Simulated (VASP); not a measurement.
# YZn (Pm-3m) in VASP: single point with r2SCAN

Aim: the single point of YZn with r2SCAN.

Everything below comes from runs of VASP 6.6.1. Logs are shortened: lines on timing, memory, paths and dates and some standing lists are left out, and cuts for length are marked.

**1. The cell of the first run**

Symmetry: Pm-3m, No. 221, cubic system. Conventional cell: a = 3.560 Å, b = 3.560 Å, c = 3.560 Å, α = 90.00°, β = 90.00°, γ = 90.00°. Within 4.1 Å of Y (site symmetry m-3m) lie 8 Zn at 3.08 Å and 6 Y at 3.56 Å. Within 4.1 Å of Zn (site symmetry m-3m) lie 8 Y at 3.08 Å and 6 Zn at 3.56 Å.

**2. Single point, r2SCAN**

POSCAR

```
YZn
1.0
    3.5600000000      0.0000000000      0.0000000000
    0.0000000000      3.5600000000      0.0000000000
    0.0000000000      0.0000000000      3.5600000000
Y Zn
1 1
Direct
    0.0000000000      0.0000000000      0.0000000000
    0.5000000000      0.5000000000      0.5000000000
```

INCAR.step1

```
PREC = Accurate
ENCUT = 550
ISMEAR = 0
SIGMA = 0.1
LREAL = F
LASPH = T
NELM = 120
NBANDS = 18
GGA = PE
ALGO = Normal
EDIFF = 1E-5
LWAVE = T
LCHARG = F
GGA_COMPAT = F
```

INCAR.step2

```
PREC = Accurate
ENCUT = 550
EDIFF = 1E-6
ISMEAR = 0
SIGMA = 0.1
LREAL = F
LASPH = T
NELM = 120
ALGO = Normal
ISIF = 2
LWAVE = F
LCHARG = T
METAGGA = R2SCAN
LMIXTAU = T
LELF = T
LVHAR = T
NBANDS = 18
ISTART = 1
GGA_COMPAT = F
```

KPOINTS

```
regular mesh
0
Gamma
  6 6 6
```

Potentials or basis: VASP PAW PBE potentials, release 64 (Y_sv, Zn).

Command:

```console
> cat potpaw_PBE.64/Y_sv/POTCAR potpaw_PBE.64/Zn/POTCAR > POTCAR
> cp INCAR.step1 INCAR
> mpirun -np 1 vasp_std > vasp.out
> cp INCAR.step2 INCAR
> mpirun -np 1 vasp_std > vasp.out
```

OUTCAR:

```text
PREC = Accurate
   ENCUT = 550
   EDIFF = 1E-6
   ISMEAR = 0
   LREAL = F
   LASPH = T
   NELM = 120
   ISIF = 2
   METAGGA = R2SCAN
   ISTART = 1

 ion  position               nearest neighbor table
   1  0.000  0.000  0.000-   2 3.08   2 3.08   2 3.08   2 3.08   2 3.08   2 3.08   2 3.08   2 3.08

   2  0.500  0.500  0.500-   1 3.08   1 3.08   1 3.08   1 3.08   1 3.08   1 3.08   1 3.08   1 3.08

  LATTYP: Found a simple cubic cell.
 ALAT       =     3.5600000000

  Lattice vectors:

 A1 = (   3.5600000000,   0.0000000000,   0.0000000000)
 A2 = (   0.0000000000,   3.5600000000,   0.0000000000)
 A3 = (   0.0000000000,   0.0000000000,   3.5600000000)

Analysis of symmetry for initial positions (statically):
=====================================================================
 Subroutine PRICEL returns:
 Original cell was already a primitive cell.

 Routine SETGRP: Setting up the symmetry group for a
 simple cubic supercell.

 Subroutine GETGRP returns: Found 48 space group operations
 (whereof 48 operations were pure point group operations)
 out of a pool of 48 trial point group operations.

The static configuration has the point symmetry O_h .

Analysis of symmetry for dynamics (positions and initial velocities):
=====================================================================
 Subroutine PRICEL returns:
 Original cell was already a primitive cell.

 Routine SETGRP: Setting up the symmetry group for a
 simple cubic supercell.

 Subroutine GETGRP returns: Found 48 space group operations
 (whereof 48 operations were pure point group operations)
 out of a pool of 48 trial point group operations.

The dynamic configuration has the point symmetry O_h .

 Subroutine INISYM returns: Found 48 space group operations
 (whereof 48 operations are pure point group operations),
 and found     1 'primitive' translations

----------------------------------------------------------------------------------------

                                     Primitive cell

  volume of cell :      45.1180

  direct lattice vectors                    reciprocal lattice vectors
     3.560000000  0.000000000  0.000000000     0.280898876  0.000000000  0.000000000
     0.000000000  3.560000000  0.000000000     0.000000000  0.280898876  0.000000000
[... 74 lines left out ...]
   ISPIN  =      1    spin polarized calculation?
   LNONCOLLINEAR =      F non collinear calculations
   LSORBIT =      F    spin-orbit coupling
   LASPH  =      T    aspherical Exc in radial PAW
   ENCUT  =  550.0 eV  40.42 Ry    6.36 a.u.   6.81  6.81  6.81*2*pi/ulx,y,z
   NELM   =    120;   NELMIN=  2; NELMDL=  0     # of ELM steps
   EDIFF  = 0.1E-05   stopping-criterion for ELM
   LREAL  =      F    real-space projection
   EDIFFG = 0.1E-04   stopping-criterion for IOM
   NSW    =      0    number of steps for IOM
   IBRION =     -1    ionic relax: 0-MD 1-quasi-New 2-CG
   NFREE  =      0    steps in history (QN), initial steepest desc. (CG)
   ISIF   =      2    stress and relaxation
   ISYM   =      2    0-nonsym 1-usesym 2-fastsym
   POTIM  = 0.5000    time-step for ionic-motion
   TEBEG  =    0.0;   TEEND  =   0.0 temperature during run
   PSTRESS=    0.0 pullay stress
   NELECT =      23.0000    total number of electrons
   NUPDOWN=      -1.0000    fix difference up-down
   EMIN   =  10.00;   EMAX   =-10.00  energy-range for DOS
   EFERMI =   0.00;   METHOD = LEGACY
   ISMEAR =     0;   SIGMA  =   0.10  broadening in eV -4-tet -1-fermi 0-gaus
   EFERMI_NEDOS =   21; number of points for ismear=-14 and -15
   IALGO  =     38    algorithm
   IMIX   =      4    mixing-type and parameters
     AMIX     =   0.40;   BMIX     =  1.00
     AMIX_MAG =   1.60;   BMIX_MAG =  1.00
  volume/ion in A,a.u.               =      22.56       152.24
  Fermi-wavevector in a.u.,A,eV,Ry     =   1.307778  2.471343 23.269826  1.710284
  Thomas-Fermi vector in A             =   2.438490
   LORBIT       =      0    0 simple, 1 ext, 2 COOP (PROOUT), +10 PAW based schemes
   METAGGA = R2SCAN    functional components
   LHFCALC =     F    Hartree Fock is set to
   AEXX    =    0.0000 exact exchange contribution
   IVDW    =     0    specifies the selected vdW correction
   LEPSILON=     F    determine dielectric tensor
   LRPA    =     F    only Hartree local field effects (RPA)
 non-spin polarized calculation
 Gauss-broadening in eV      SIGMA  =   0.10
  energy-cutoff  :      550.00
  volume of cell :       45.12
 maximum number of plane-waves:      1357
 NGX is ok and might be reduce to    28
   NGX = 13   NGY = 13   NGZ = 13

 number of electron      23.0000004 magnetization

 Free energy of the ion-electron system (eV)
  ---------------------------------------------------
  ext. energy  EPLUGINS =         0.00000000
  ---------------------------------------------------
  free energy    TOTEN  =       -30.00644785 eV

  energy without entropy =      -29.99481525  energy(sigma->0) =      -30.00063155

 E-fermi :   3.3001     XC(G=0): -11.2046

 val. band max:        3.2308671330   @ k =   0.1667   0.1667   0.0000
 cond. band min:       3.3173699271   @ k =   0.0000   0.0000   0.0000
 fundamental gap:      0.0865027941
 Fermi energy:         3.3000915234

 k-point     1 :       0.0000    0.0000    0.0000
  band No.  band energies     occupation
      1     -41.0584      2.00000
      2     -20.2454      2.00000
      3     -20.2454      2.00000
      4     -20.2454      2.00000
      5      -4.2033      2.00000
      6      -4.1525      2.00000
[... 397 lines left out ...]
      5      -4.0338      2.00000
      6      -4.0338      2.00000
[... 10 lines left out ...]
     17       9.3072      0.00000
     18       9.3072      0.00000

------------------------ aborting loop because EDIFF is reached ----------------------------------------

  FORCE on cell =-STRESS in cart. coord.  units (eV):
  Direction    XX          YY          ZZ          XY          YZ          ZX
  --------------------------------------------------------------------------------------
  -------------------------------------------------------------------------------------
  Total        0.1260314      0.1260314      0.1260314      0.0000000     -0.0000000     -0.0000000
  in kB        4.4754787      4.4754787      4.4754787      0.0000000     -0.0000000     -0.0000000
  external PRESSURE =       4.4754787 kB  Pullay stress =       0.0000000 kB

 VOLUME and BASIS-vectors are now :
 -----------------------------------------------------------------------------
  energy-cutoff  :      550.00
  volume of cell :       45.12
      direct lattice vectors                 reciprocal lattice vectors
     3.560000000  0.000000000  0.000000000     0.280898876  0.000000000  0.000000000
     0.000000000  3.560000000  0.000000000     0.000000000  0.280898876  0.000000000
     0.000000000  0.000000000  3.560000000     0.000000000  0.000000000  0.280898876

 POSITION                                       TOTAL-FORCE (eV/Angst)
 -----------------------------------------------------------------------------------
      0.00000      0.00000      0.00000         0.000000      0.000000      0.000000
      1.78000      1.78000      1.78000         0.000000      0.000000      0.000000
 -----------------------------------------------------------------------------------
    total drift:                                0.000000      0.000000      0.000000

  FREE ENERGIE OF THE ION-ELECTRON SYSTEM (eV)
  ---------------------------------------------------
  free  energy   TOTEN  =       -30.0064478528 eV

  energy  without entropy=      -29.9948152547  energy(sigma->0) =      -30.00063155
```

OUTCAR.step1:

```text
PREC = Accurate
   ENCUT = 550
   ISMEAR = 0
   LREAL = F
   LASPH = T
[... 635 lines left out ...]
 -----------------------------------------------------------------------------------
      0.00000      0.00000      0.00000         0.000000      0.000000      0.000000
      1.78000      1.78000      1.78000         0.000000      0.000000      0.000000
 -----------------------------------------------------------------------------------
    total drift:                                0.000000      0.000000      0.000000

  FREE ENERGIE OF THE ION-ELECTRON SYSTEM (eV)
  ---------------------------------------------------
  free  energy   TOTEN  =        -8.2960093448 eV

  energy  without entropy=       -8.2864747281  energy(sigma->0) =       -8.29124204
```

OSZICAR.step1:

```text
N       E                     dE             d eps       ncg     rms          rms(c)
DAV:   1     0.118466368933E+03    0.11847E+03   -0.11796E+04   720   0.155E+03
DAV:   2    -0.257065887462E+01   -0.12104E+03   -0.11777E+03   774   0.321E+02
DAV:   3    -0.858380165931E+01   -0.60131E+01   -0.59605E+01   904   0.686E+01
DAV:   4    -0.871862760029E+01   -0.13483E+00   -0.13428E+00   986   0.770E+00
DAV:   5    -0.872011462398E+01   -0.14870E-02   -0.14859E-02   924   0.749E-01    0.294E+01
DAV:   6    -0.835081280480E+01    0.36930E+00   -0.91915E-01   902   0.123E+01    0.177E+01
DAV:   7    -0.831207717698E+01    0.38736E-01   -0.54636E-01   976   0.533E+00    0.328E+00
DAV:   8    -0.829938167192E+01    0.12696E-01   -0.85167E-02   938   0.336E+00    0.802E-01
DAV:   9    -0.829608105223E+01    0.33006E-02   -0.24081E-02   786   0.122E+00    0.305E-01
DAV:  10    -0.829599369224E+01    0.87360E-04   -0.13254E-03   816   0.222E-01    0.131E-01
DAV:  11    -0.829600796196E+01   -0.14270E-04   -0.58420E-05   872   0.665E-02    0.771E-03
DAV:  12    -0.829600934482E+01   -0.13829E-05   -0.36908E-06   444   0.146E-02
   1 F= -.82960093E+01 E0= -.82912420E+01  d E =-.953462E-02
```

Run time: 2.6 min. Hardware: 1 thread of Intel Xeon 8259CL, shared host; peak memory 0.19 GiB.

What came out:

```
Free energy            : -30.0064 eV
Pressure               : 0.4 GPa
Band gap on the k mesh : zero (an odd number of electrons rules out a gap without spin polarisation)
```

Levels at points of the mesh, in eV from the Fermi level:
| k point | band 9 | band 10 | band 11 | band 12 | band 13 | band 14 |
| --- | --- | --- | --- | --- | --- | --- |
| (0.00, 0.00, 0.00) | -7.23 | -7.23 | 0.02 | 0.02 | 4.56 | 4.56 |
| (0.50, 0.00, 0.00) | -7.21 | -4.44 | -3.59 | 0.55 | 1.53 | 1.53 |
| (0.50, 0.50, 0.00) | -7.10 | -4.21 | -0.41 | -0.41 | 0.30 | 3.00 |
| (0.50, 0.50, 0.50) | -7.09 | -2.09 | -2.09 | -2.09 | -0.45 | 5.41 |

Caveat: the PAW data sets were made with another functional, which shifts forces and pressure a little.

The gap in the log of VASP goes by the Fermi energy; the results here count the filled bands.